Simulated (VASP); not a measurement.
# Si11AsN16 (a cell with a defect) in VASP: notebook, part 2 of 2

VASP 6.6.1. The steps go on from the part before.

## Step 3: Single point, PBE, collinear spin

INCAR reads:

```
SYSTEM = Si11AsN16
ALGO = Normal
EDIFF = 1E-6
ENCUT = 520
GGA = PE
GGA_COMPAT = .FALSE.
ISIF = 2
ISMEAR = 0
ISPIN = 2
LASPH = .TRUE.
LCHARG = .FALSE.
LORBIT = 11
LREAL = .FALSE.
LWAVE = .FALSE.
MAGMOM = 0 0 0 0 0 0 0 0 0 0 0 0 0 0 0 0 0.19 0.02 0 0 0.16 0 0.03 0 0.11 0.01 0 0.15
NBANDS = 88
NELM = 200
NUPDOWN = 1.0
PREC = Accurate
SIGMA = 0.01
```

KPOINTS reads:

```
Automatic mesh
0
Gamma
  1 1 1
  0.25 0.25 0.25
```

POSCAR reads:

```
Si11AsN16
1.0
    7.6633883300      0.0000000000      0.0000000000
   -3.8316941700      6.6366889800      0.0000000000
    0.0000000000      0.0000000000      5.8522780000
Si N As
11 16 1
Direct
    0.2366431029      0.8283035070      0.3727712142
    0.3995192650      0.2283724306      0.1215391050
    0.8270168581      0.5935280494      0.1267863855
    0.1666922871      0.4127601358      0.3638401904
    0.5950638431      0.7670418437      0.3725770671
    0.7611310110      0.1733435063      0.1243289411
    0.2369458913      0.8273859280      0.8755953916
    0.8370541941      0.6004216641      0.6276902876
    0.1697781171      0.4106593471      0.8742693817
    0.5952564358      0.7660178230      0.8738322593
    0.7776855916      0.1718405796      0.6261038785
    0.3360410640      0.6694873149      0.3695799824
    0.6595126796      0.3328981831      0.1345958753
    0.9743349471      0.6751711155      0.3743777002
    0.3096147636      0.9711014628      0.1237518055
    0.6699937652      0.6977220837      0.1238017071
    0.2968336021      0.2879905953      0.3420817921
    0.0191626615      0.3454418990      0.1175326530
    0.7047350901      0.0291914558      0.3746170737
    0.3362682399      0.6679469699      0.8709652702
    0.6967820854      0.3423680733      0.6430382552
    0.9750014801      0.6788390024      0.8796869062
    0.3035829939      0.9672203320      0.6247053598
    0.6677433167      0.6925141067      0.6228434165
    0.3099714160      0.2910410151      0.8879613894
    0.0365682305      0.3338959895      0.6202792708
    0.7043957023      0.0273579322      0.8748534837
    0.4129589263      0.2476602993      0.6180267007
```

Potentials or basis: VASP PAW PBE potentials, release 64 (Si, N, As).

Started as:

```bash
> cat potpaw_PBE.64/Si/POTCAR potpaw_PBE.64/N/POTCAR potpaw_PBE.64/As/POTCAR > POTCAR
> mpirun -np 1 vasp_std > vasp.out
```

OUTCAR:

```text
SYSTEM = Si11AsN16
   EDIFF = 1E-6
   ENCUT = 520
   GGA = PE
   ISIF = 2
   ISMEAR = 0
   ISPIN = 2
   LASPH = .TRUE.
   LORBIT = 11
   LREAL = .FALSE.
   NELM = 200
   NUPDOWN = 1.0
   PREC = Accurate

 ion  position               nearest neighbor table
   1  0.237  0.828  0.373-  12 1.73  15 1.74  23 1.74  14 1.75   7 2.91   7 2.94   4 2.95   5 3.01
                             2 3.05   8 3.05   3 3.08
   2  0.400  0.228  0.122-  17 1.69  25 1.70  15 1.73  13 1.74  28 2.91  28 2.95   6 3.00   7 3.04
                             1 3.05   3 3.07   9 3.10   4 3.12
   3  0.827  0.594  0.127-  16 1.75  14 1.75  22 1.75  13 1.75   8 2.92   8 2.93   6 3.00   5 3.06
                             2 3.07  10 3.07   1 3.08   7 3.10
   4  0.167  0.413  0.364-  17 1.70  12 1.73  26 1.73  18 1.74   9 2.87   1 2.95   9 2.99  11 3.02
                             5 3.04   6 3.05   2 3.12
   5  0.595  0.767  0.373-  12 1.74  16 1.74  19 1.75  24 1.76  10 2.92  10 2.93   1 3.01   4 3.04
                             3 3.06  11 3.07   6 3.08   8 3.11
   6  0.761  0.173  0.124-  18 1.74  13 1.75  19 1.75  27 1.76  11 2.92  11 2.94   3 3.00   2 3.00
                             4 3.05   5 3.08  10 3.09   9 3.09
[... 1232 lines left out ...]
 -----------------------------------------------------------------------------
  energy-cutoff  :      520.00
  volume of cell :      297.64
      direct lattice vectors                 reciprocal lattice vectors
     7.663388330  0.000000000  0.000000000     0.130490582  0.075338772  0.000000000
    -3.831694170  6.636688980  0.000000000     0.000000000  0.150677545  0.000000000
     0.000000000  0.000000000  5.852278000     0.000000000  0.000000000  0.170873632

 POSITION                                       TOTAL-FORCE (eV/Angst)
 -----------------------------------------------------------------------------------
     -1.36032      5.49719      2.18156        -0.100301     -0.081171      0.013844
      2.18662      1.51564      0.71128        -0.075345      0.104646      0.025619
      4.06353      3.93906      0.74199         0.020049     -0.029960      0.003856
     -0.30414      2.73936      2.12929        -0.010203     -0.016438      0.020912
      1.62114      5.09062      2.18042         0.035845     -0.094911      0.027972
      5.16864      1.15043      0.72761         0.105931      0.137429     -0.073206
[... 20 lines left out ...]
      5.29323      0.18157      5.11989        -0.021578      0.066749      0.039529
      2.21571      1.64364      3.61686         0.006129      0.215346     -0.098021
 -----------------------------------------------------------------------------------
    total drift:                                0.000426      0.000559     -0.000175

  FREE ENERGIE OF THE ION-ELECTRON SYSTEM (eV)
  ---------------------------------------------------
  free  energy   TOTEN  =      -222.3657704607 eV

  energy  without entropy=     -222.3657704607  energy(sigma->0) =     -222.36577046

 total charge

# of ion       s       p       d       tot
------------------------------------------
    1        0.675   0.971   0.000   1.647
    2        0.683   1.013   0.000   1.696
    3        0.671   0.952   0.000   1.624
    4        0.677   0.989   0.000   1.666
    5        0.673   0.959   0.000   1.631
    6        0.672   0.952   0.000   1.624
[... 20 lines left out ...]
   27        1.221   2.710   0.000   3.931
   28        1.289   1.282   0.211   2.782
--------------------------------------------------
tot         28.348  55.261   0.211  83.821

 magnetization (x)

# of ion       s       p       d       tot
------------------------------------------
    1       -0.000   0.001   0.000   0.001
    2       -0.001   0.002   0.000   0.001
    3        0.000   0.001   0.000   0.001
    4        0.000   0.003   0.000   0.003
    5        0.000   0.000   0.000   0.000
    6        0.000   0.001   0.000   0.001
[... 20 lines left out ...]
   27        0.000   0.000   0.000   0.000
   28        0.191   0.022   0.006   0.218
--------------------------------------------------
tot          0.271   0.447   0.006   0.724
```

OSZICAR:

```text
N       E                     dE             d eps       ncg     rms          rms(c)
DAV:   1     0.609159067083E+03    0.60916E+03   -0.63376E+04  2112   0.135E+03
DAV:   2    -0.200243990144E+03   -0.80940E+03   -0.77813E+03  2648   0.291E+02
DAV:   3    -0.254443980526E+03   -0.54200E+02   -0.53691E+02  2600   0.773E+01
DAV:   4    -0.255550163809E+03   -0.11062E+01   -0.11003E+01  2672   0.113E+01
DAV:   5    -0.255576853769E+03   -0.26690E-01   -0.26647E-01  2544   0.171E+00    0.414E+01
DAV:   6    -0.222455456266E+03    0.33121E+02   -0.12134E+02  2496   0.321E+01    0.187E+01
DAV:   7    -0.222457950868E+03   -0.24946E-02   -0.68906E+00  2640   0.799E+00    0.929E+00
DAV:   8    -0.222361423967E+03    0.96527E-01   -0.43715E-01  2464   0.237E+00    0.435E+00
DAV:   9    -0.222358989879E+03    0.24341E-02   -0.50915E-02  2568   0.933E-01    0.136E+00
DAV:  10    -0.222362277322E+03   -0.32874E-02   -0.18627E-02  2584   0.463E-01    0.374E-01
DAV:  11    -0.222364374840E+03   -0.20975E-02   -0.27299E-03  2424   0.202E-01    0.215E-01
DAV:  12    -0.222365560740E+03   -0.11859E-02   -0.10660E-03  2432   0.123E-01    0.666E-02
DAV:  13    -0.222365712566E+03   -0.15183E-03   -0.16375E-04  2568   0.522E-02    0.254E-02
DAV:  14    -0.222365748509E+03   -0.35943E-04   -0.46750E-05  2424   0.248E-02    0.124E-02
DAV:  15    -0.222365762329E+03   -0.13819E-04   -0.86966E-06  2512   0.110E-02    0.828E-03
DAV:  16    -0.222365769300E+03   -0.69713E-05   -0.60770E-06  2088   0.778E-03    0.386E-03
DAV:  17    -0.222365770317E+03   -0.10167E-05   -0.91849E-07  1872   0.362E-03    0.207E-03
DAV:  18    -0.222365770461E+03   -0.14409E-06   -0.34993E-07  1528   0.213E-03
   1 F= -.22236577E+03 E0= -.22236577E+03  d E =-.766477E-49  mag=     1.0000
```

stdout:

```text
POSCAR found type information on POSCAR SiN As
 POSCAR found :  3 types and      28 ions
 scaLAPACK will be used
 -----------------------------------------------------------------------------
|                                                                             |
|                                                                             |
|     You have a (more or less) 'large supercell' and for larger cells it     |
|     might be more efficient to use real-space projection operators.         |
|     Therefore, try LREAL= Auto in the INCAR file.                           |
|     Mind: For very accurate calculation, you might also keep the            |
|     reciprocal projection scheme (i.e. LREAL=.FALSE.).                      |
|                                                                             |
 -----------------------------------------------------------------------------

 LDA part: xc-table for (Slater+PW92), standard interpolation
 POSCAR, INCAR and KPOINTS ok, starting setup
 FFT: planning ... GRIDC
 FFT: planning ... GRID_SOFT
 FFT: planning ... GRID
 WAVECAR not read
 entering main loop
```

It took 6.8 min on 1 thread of Intel Xeon 6975P-C (Granite Rapids), shared host; peak memory 0.64 GiB.

Results:

```
Free energy                                           : -222.3658 eV
Pressure                                              : 5.8 GPa
Largest force                                         : 0.237 eV/Å
Net moment                                            : 1.00 μB per cell
Site moments                                          : Si +0.00, +0.01 (each value once); N +0.00, -0.00, +0.18, +0.01, +0.14, +0.03, +0.10 (each value once); As +0.22 μB
Valence electrons inside the program's atomic spheres : Si 1.65, 1.70, 1.62, 1.67, 1.63, 1.64, 1.66 (each value once); N 3.96, 3.93, 3.95, 3.94, 3.92, 3.91, 3.89 (each value once); As 2.78
```

Forces in eV/Å, atoms in the order of the input:
```
Si  -0.100 -0.081  0.014
Si  -0.075  0.105  0.026
Si   0.020 -0.030  0.004
Si  -0.010 -0.016  0.021
Si   0.036 -0.095  0.028
Si   0.106  0.137 -0.073
Si  -0.089 -0.073  0.055
Si   0.006 -0.007 -0.006
Si  -0.031 -0.003 -0.052
Si   0.039 -0.088  0.004
Si   0.095  0.114 -0.008
N   -0.014 -0.002  0.091
N    0.028 -0.012 -0.101
N    0.075  0.123 -0.036
N    0.015 -0.100 -0.023
N   -0.025  0.013  0.032
N    0.035 -0.079 -0.079
N   -0.117 -0.098  0.063
N   -0.029  0.074  0.040
N   -0.007 -0.018  0.075
N    0.059 -0.069 -0.003
N    0.060  0.093 -0.042
N    0.061 -0.182 -0.029
N   -0.037  0.044  0.045
N   -0.020  0.042 -0.006
N   -0.065 -0.073  0.020
N   -0.022  0.067  0.040
As   0.006  0.215 -0.098
```

Caveat: the k points lie up to 0.54 Å⁻¹ apart; the total moment is fixed, so each spin has its own Fermi level and the state may be an excited one.
